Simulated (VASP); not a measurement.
# HfSc (P-6m2) in VASP: a series of runs

HfSc is run at these levels: r2SCAN; tasks: single point.

Program: VASP 6.6.1. These are calculated values, not measurements. Logs are shortened: lines on timing, memory, paths and dates and some standing lists are left out, and cuts for length are marked.

## (1) The cell of the first run

It takes space group P-6m2 (No. 187, hexagonal). Conventional cell: a = 3.437 Å, b = 3.437 Å, c = 4.912 Å, α = 90.00°, β = 90.00°, γ = 120.00°. Within 4.2 Å of Hf (site symmetry -6m2) lie 6 Sc at 3.16 Å and 6 Hf at 3.44 Å. Within 4.2 Å of Sc (site symmetry -6m2) lie 6 Hf at 3.16 Å and 6 Sc at 3.44 Å.

## (2) Single point, r2SCAN (biaxial strain in the a-b plane: +6.0 %)

The input, POSCAR:

```
HfSc
1.0
    3.4370015471      0.0000000000      0.0000000000
   -1.7185007736      2.9765306526      0.0000000000
    0.0000000000      0.0000000000      4.9115637636
Hf Sc
1 1
Direct
    0.6666666667      0.3333333333      0.5000000000
    0.3333333333      0.6666666667      0.0000000000
```

The input, INCAR.step1:

```
ALGO     = Normal         # electronic algorithm
EDIFF    = 1E-4           # SCF threshold, eV
ENCUT    = 520            # plane-wave cutoff, eV
GGA      = PE             # functional
ISMEAR   = 0              # smearing method
LASPH    = True           # aspherical terms in the spheres
LCHARG   = False          # write CHGCAR
LREAL    = False          # projectors in reciprocal space
LWAVE    = True           # write WAVECAR
NBANDS   = 18             # bands
NELM     = 80             # most SCF steps
PREC     = Accurate       # precision mode
SIGMA    = 0.1            # smearing width, eV
```

The input, INCAR.step2:

```
ALGO     = Normal         # electronic algorithm
EDIFF    = 1E-6           # SCF threshold, eV
ENCUT    = 520            # plane-wave cutoff, eV
ISIF     = 2              # what is computed and relaxed
ISMEAR   = 0              # smearing method
ISTART   = 1            
LASPH    = True           # aspherical terms in the spheres
LCHARG   = False          # write CHGCAR
LMIXTAU  = True         
LREAL    = False          # projectors in reciprocal space
LWAVE    = False          # write WAVECAR
METAGGA  = R2SCAN         # meta-GGA
NBANDS   = 18             # bands
NELM     = 80             # most SCF steps
PREC     = Accurate       # precision mode
SIGMA    = 0.1            # smearing width, eV
```

The input, KPOINTS:

```
k-points
0
Gamma
  15 15 8
```

Potentials or basis: VASP PAW PBE potentials, release 64 (Hf_pv, Sc_sv).

Launch:

```
> cat potpaw_PBE.64/Hf_pv/POTCAR potpaw_PBE.64/Sc_sv/POTCAR > POTCAR
> cp INCAR.step1 INCAR
> mpirun -np 1 vasp_std > vasp.out
> cp INCAR.step2 INCAR
> mpirun -np 1 vasp_std > vasp.out
```

OUTCAR:

```text
EDIFF = 1E-6
   ENCUT = 520
   ISIF = 2
   ISMEAR = 0
   ISTART = 1
   LASPH = True
   LREAL = False
   METAGGA = R2SCAN
   NELM = 80
   PREC = Accurate

 ion  position               nearest neighbor table
   1  0.667  0.333  0.500-   2 3.16   2 3.16   2 3.16   2 3.16   2 3.16   2 3.16
   2  0.333  0.667  0.000-   1 3.16   1 3.16   1 3.16   1 3.16   1 3.16   1 3.16

  LATTYP: Found a hexagonal cell.
 ALAT       =     3.4370015471
 C/A-ratio  =     1.4290257645

  Lattice vectors:

 A1 = (   3.4370015471,   0.0000000000,   0.0000000000)
 A2 = (  -1.7185007736,   2.9765306526,   0.0000000000)
 A3 = (   0.0000000000,   0.0000000000,   4.9115637636)

Analysis of symmetry for initial positions (statically):
=====================================================================
 Subroutine PRICEL returns:
 Original cell was already a primitive cell.

 Routine SETGRP: Setting up the symmetry group for a
 hexagonal supercell.

 Subroutine GETGRP returns: Found 12 space group operations
 (whereof 12 operations were pure point group operations)
 out of a pool of 24 trial point group operations.

The static configuration has the point symmetry D_3h.

Analysis of symmetry for dynamics (positions and initial velocities):
=====================================================================
 Subroutine PRICEL returns:
 Original cell was already a primitive cell.

 Routine SETGRP: Setting up the symmetry group for a
 hexagonal supercell.

 Subroutine GETGRP returns: Found 12 space group operations
 (whereof 12 operations were pure point group operations)
 out of a pool of 24 trial point group operations.

The dynamic configuration has the point symmetry D_3h.

 Subroutine INISYM returns: Found 12 space group operations
 (whereof 12 operations are pure point group operations),
 and found     1 'primitive' translations

----------------------------------------------------------------------------------------

                                     Primitive cell

  volume of cell :      50.2470

  direct lattice vectors                    reciprocal lattice vectors
     3.437001547  0.000000000  0.000000000     0.290951280  0.167980800  0.000000000
    -1.718500774  2.976530653  0.000000000     0.000000000  0.335961600  0.000000000
     0.000000000  0.000000000  4.911563764     0.000000000  0.000000000  0.203601144

  length of vectors
     3.437001547  3.437001547  4.911563764     0.335961600  0.335961600  0.203601144

  position of ions in fractional coordinates (direct lattice)
     0.666666667  0.333333333  0.500000000
     0.333333333  0.666666667  0.000000000

  ion indices of the primitive-cell ions
   primitive index   ion index
                 1           1
                 2           2

----------------------------------------------------------------------------------------

 KPOINTS: k-points

Automatic generation of k-mesh.
 Grid dimensions read from file:
 generate k-points for:   15   15    8

 Generating k-lattice:

  Cartesian coordinates                     Fractional coordinates (reciprocal lattice)
     0.019396752  0.011198720  0.000000000     0.066666667  0.000000000  0.000000000
     0.000000000  0.022397440  0.000000000     0.000000000  0.066666667  0.000000000
     0.000000000  0.000000000  0.025450143     0.000000000  0.000000000  0.125000000

  Length of vectors
     0.022397440  0.022397440  0.025450143

  Shift w.r.t. Gamma in fractional coordinates (k-lattice)
     0.000000000  0.000000000  0.000000000

 Subroutine IBZKPT returns following result:
 ===========================================

 Found    135 irreducible k-points:

 Following reciprocal coordinates:
            Coordinates               Weight
  0.000000  0.000000  0.000000      1.000000
  0.066667  0.000000  0.000000      6.000000
  0.133333 -0.000000  0.000000      6.000000
  0.200000 -0.000000  0.000000      6.000000
  0.266667 -0.000000  0.000000      6.000000
  0.333333  0.000000  0.000000      6.000000
[... 16 lines left out ...]
  0.333333  0.200000  0.000000     12.000000
  0.400000  0.200000  0.000000      6.000000
 [... further k-points ...]
   k-points           NKPTS =    135   k-points in BZ     NKDIM =    135   number of bands    NBANDS=     18
   number of dos      NEDOS =    301   number of ions     NIONS =      2
   total plane-waves  NPLWV =  31360
   dimension x,y,z NGX =    28 NGY =   28 NGZ =   40
   dimension x,y,z NGXF=    56 NGYF=   56 NGZF=   80
   ions per type =               1   1
   NGX,Y,Z   is equivalent  to a cutoff of  13.54, 13.54, 13.54 a.u.
   NGXF,Y,Z  is equivalent  to a cutoff of  27.09, 27.09, 27.08 a.u.
 SYSTEM =  unknown system
   PREC   = accura    normal or accurate (medium, high low for compatibility)
   ISTART =      1    job   : 0-new  1-cont  2-samecut
   ICHARG =      0    charge: 1-file 2-atom 10-const
   ISPIN  =      1    spin polarized calculation?
   LNONCOLLINEAR =      F non collinear calculations
   LSORBIT =      F    spin-orbit coupling
   LASPH  =      T    aspherical Exc in radial PAW
   ENCUT  =  520.0 eV  38.22 Ry    6.18 a.u.   6.39  6.39  9.13*2*pi/ulx,y,z
   NELM   =     80;   NELMIN=  2; NELMDL=  0     # of ELM steps
   EDIFF  = 0.1E-05   stopping-criterion for ELM
   LREAL  =      F    real-space projection
   EDIFFG = 0.1E-04   stopping-criterion for IOM
   NSW    =      0    number of steps for IOM
   IBRION =     -1    ionic relax: 0-MD 1-quasi-New 2-CG
   NFREE  =      0    steps in history (QN), initial steepest desc. (CG)
   ISIF   =      2    stress and relaxation
   ISYM   =      2    0-nonsym 1-usesym 2-fastsym
   POTIM  = 0.5000    time-step for ionic-motion
   TEBEG  =    0.0;   TEEND  =   0.0 temperature during run
   PSTRESS=    0.0 pullay stress
   NELECT =      21.0000    total number of electrons
   NUPDOWN=      -1.0000    fix difference up-down
   EMIN   =  10.00;   EMAX   =-10.00  energy-range for DOS
   EFERMI =   0.00;   METHOD = LEGACY
   ISMEAR =     0;   SIGMA  =   0.10  broadening in eV -4-tet -1-fermi 0-gaus
   EFERMI_NEDOS =   21; number of points for ismear=-14 and -15
   IALGO  =     38    algorithm
   IMIX   =      4    mixing-type and parameters
     AMIX     =   0.40;   BMIX     =  1.00
     AMIX_MAG =   1.60;   BMIX_MAG =  1.00
  volume/ion in A,a.u.               =      25.12       169.54
  Fermi-wavevector in a.u.,A,eV,Ry     =   1.223990  2.313006 20.383598  1.498152
  Thomas-Fermi vector in A             =   2.359081
   LORBIT       =      0    0 simple, 1 ext, 2 COOP (PROOUT), +10 PAW based schemes
   METAGGA = R2SCAN    functional components
   LHFCALC =     F    Hartree Fock is set to
   AEXX    =    0.0000 exact exchange contribution
   IVDW    =     0    specifies the selected vdW correction
   LEPSILON=     F    determine dielectric tensor
   LRPA    =     F    only Hartree local field effects (RPA)
 non-spin polarized calculation
 Gauss-broadening in eV      SIGMA  =   0.10
  energy-cutoff  :      520.00
  volume of cell :       50.25
 maximum number of plane-waves:      1374
 NGX is ok and might be reduce to    28
   NGX = 13   NGY = 13   NGZ = 19

 number of electron      20.9999999 magnetization

 Free energy of the ion-electron system (eV)
  ---------------------------------------------------
  ext. energy  EPLUGINS =         0.00000000
  ---------------------------------------------------
  free energy    TOTEN  =       -56.29290054 eV

  energy without entropy =      -56.28205512  energy(sigma->0) =      -56.28747783

 E-fermi :   3.6698     XC(G=0): -11.0590

 val. band max:        3.6551668381   @ k =   0.3333   0.0000   0.3750
 cond. band min:       3.6724158203   @ k =   0.2667   0.2667   0.5000
 fundamental gap:      0.0172489821
 Fermi energy:         3.6698180815

 k-point     1 :       0.0000    0.0000    0.0000
  band No.  band energies     occupation
      1     -47.7408      2.00000
      2     -28.3825      2.00000
      3     -28.0779      2.00000
      4     -28.0779      2.00000
      5     -25.3893      2.00000
      6     -25.2916      2.00000
[... 10 lines left out ...]
     17       6.2560      0.00000
     18       8.2052      0.00000

 k-point     2 :       0.0667    0.0000    0.0000
  band No.  band energies     occupation
      1     -47.7398      2.00000
      2     -28.3799      2.00000
      3     -28.0900      2.00000
      4     -28.0809      2.00000
      5     -25.3894      2.00000
      6     -25.3001      2.00000
[... 10 lines left out ...]
     17       6.4009      0.00000
     18       8.2662      0.00000

 k-point     3 :       0.1333   -0.0000    0.0000
  band No.  band energies     occupation
      1     -47.7372      2.00000
      2     -28.3726      2.00000
      3     -28.1239      2.00000
      4     -28.0892      2.00000
      5     -25.3899      2.00000
      6     -25.3243      2.00000
[... 10 lines left out ...]
     17       6.6838      0.00000
     18       8.4159      0.00000

 k-point     4 :       0.2000   -0.0000    0.0000
  band No.  band energies     occupation
      1     -47.7333      2.00000
      2     -28.3618      2.00000
      3     -28.1736      2.00000
      4     -28.1014      2.00000
      5     -25.3906      2.00000
      6     -25.3596      2.00000
[... 375 lines left out ...]
      4     -28.1809      2.00000
      5     -25.4471      2.00000
      6     -25.3928      2.00000
[... 10 lines left out ...]
     17       8.7102      0.00000
     18       8.8403      0.00000

 k-point    23 :       0.3333    0.2000    0.0000
  band No.  band energies     occupation
      1     -47.7182      2.00000
      2     -28.3197      2.00000
      3     -28.3136      2.00000
      4     -28.1983      2.00000
      5     -25.4582      2.00000
      6     -25.3932      2.00000
[... 10 lines left out ...]
     17       8.8644      0.00000
     18       9.0923      0.00000

 k-point    24 :       0.4000    0.2000    0.0000
  band No.  band energies     occupation
      1     -47.7174      2.00000
      2     -28.3190      2.00000
      3     -28.3176      2.00000
      4     -28.2047      2.00000
      5     -25.4619      2.00000
      6     -25.3934      2.00000
[... 10 lines left out ...]
     17       8.8724      0.00000
     18       9.1157      0.00000

 [... further k-points ...]

------------------------ aborting loop because EDIFF is reached ----------------------------------------

  FORCE on cell =-STRESS in cart. coord.  units (eV):
  Direction    XX          YY          ZZ          XY          YZ          ZX
  --------------------------------------------------------------------------------------
  -------------------------------------------------------------------------------------
  Total       -2.8213010     -2.8213010      0.1325793      0.0000000      0.0000000      0.0000000
  in kB      -89.9601428    -89.9601428      4.2274287      0.0000000      0.0000000      0.0000000
  external PRESSURE =     -58.5642856 kB  Pullay stress =       0.0000000 kB

 VOLUME and BASIS-vectors are now :
 -----------------------------------------------------------------------------
  energy-cutoff  :      520.00
  volume of cell :       50.25
      direct lattice vectors                 reciprocal lattice vectors
     3.437001547  0.000000000  0.000000000     0.290951280  0.167980800  0.000000000
    -1.718500774  2.976530653  0.000000000     0.000000000  0.335961600  0.000000000
     0.000000000  0.000000000  4.911563764     0.000000000  0.000000000  0.203601144

 POSITION                                       TOTAL-FORCE (eV/Angst)
 -----------------------------------------------------------------------------------
      1.71850      0.99218      2.45578        -0.000000     -0.000000      0.000000
     -0.00000      1.98435      0.00000         0.000000      0.000000      0.000000
 -----------------------------------------------------------------------------------
    total drift:                                0.000000     -0.000000     -0.000000

  FREE ENERGIE OF THE ION-ELECTRON SYSTEM (eV)
  ---------------------------------------------------
  free  energy   TOTEN  =       -56.2929005440 eV

  energy  without entropy=      -56.2820551244  energy(sigma->0) =      -56.28747783
```

Wall time 14 min (1 thread of Oxide Virtual Turin-like, shared host); peak memory 0.25 GiB.

Results:

```yaml
Free_energy: -56.2929 eV
Pressure: -5.9 GPa
Band_gap_on_the_k_mesh: zero (an odd number of electrons rules out a gap without spin polarisation)
```

Caveat: the cell differs from its parent crystal (biaxial strain in the a-b plane: +6.0 %); the stress differs along the axes, from -9 to 0 GPa; the PAW data sets were made with another functional, which shifts forces and pressure a little; spin-orbit coupling is left out, which moves the levels of the heavy elements.

## (3) Single point, r2SCAN (biaxial strain in the a-b plane: +6.0 %, then relaxed in part)

POSCAR, as its differences from that of step 2:

```diff
@@ -4,3 +4,3 @@
    -1.7185007736      2.9765306526      0.0000000000
-    0.0000000000      0.0000000000      4.9115637636
+    0.0000000000      0.0000000000      4.9307082828
 Hf Sc
```

The input, INCAR.step1:

```
SYSTEM = HfSc
ALGO = Normal
EDIFF = 1E-4
ENCUT = 520
GGA = PE
ISMEAR = 0
LASPH = .True.
LCHARG = .False.
LREAL = .False.
LWAVE = .True.
NBANDS = 18
NELM = 60
PREC = Accurate
SIGMA = 0.1
```

The input, INCAR.step2:

```
SYSTEM = HfSc
ALGO = Normal
EDIFF = 1E-7
ENCUT = 520
ISIF = 2
ISMEAR = 0
ISTART = 1
LASPH = .True.
LCHARG = .False.
LMIXTAU = .True.
LREAL = .False.
LWAVE = .False.
METAGGA = R2SCAN
NBANDS = 18
NELM = 60
PREC = Accurate
SIGMA = 0.1
```

The input, KPOINTS:

```
k-points
0
Gamma
  15 15 8
  0 0 0
```

Potentials or basis: VASP PAW PBE potentials, release 64 (Hf_pv, Sc_sv).

Launch:

```
> cat potpaw_PBE.64/Hf_pv/POTCAR potpaw_PBE.64/Sc_sv/POTCAR > POTCAR
> cp INCAR.step1 INCAR
> mpirun -np 1 vasp_std > vasp.out
> cp INCAR.step2 INCAR
> mpirun -np 1 vasp_std > vasp.out
```

Run time: 15 min. Hardware: 1 thread of Oxide Virtual Turin-like, shared host; peak memory 0.25 GiB.

It converged, with:

```
Free energy            : -56.2932 eV
Pressure               : -6.1 GPa
Band gap on the k mesh : zero (an odd number of electrons rules out a gap without spin polarisation)
```

Stress tensor (GPa, compression positive):
```
-9.08  0.00  0.00
 0.00 -9.08  0.00
 0.00  0.00 -0.07
```

Levels at points of the mesh, in eV from the Fermi level:
| k point | band 7 | band 8 | band 9 | band 10 | band 11 | band 12 | band 13 | band 14 | band 15 | band 16 |
| --- | --- | --- | --- | --- | --- | --- | --- | --- | --- | --- |
| (0.00, 0.00, 0.00) | -28.98 | -6.30 | -2.25 | 1.15 | 1.52 | 1.52 | 2.26 | 2.26 | 2.32 | 2.32 |
| (0.00, 0.00, 0.50) | -28.98 | -4.92 | -3.61 | 0.90 | 1.18 | 1.18 | 1.42 | 1.42 | 1.44 | 3.96 |

Caveat: the cell differs from its parent crystal (biaxial strain in the a-b plane: +6.0 %, then relaxed in part); the stress differs along the axes, from -9 to -0 GPa; the PAW data sets were made with another functional, which shifts forces and pressure a little; spin-orbit coupling is left out, which moves the levels of the heavy elements.
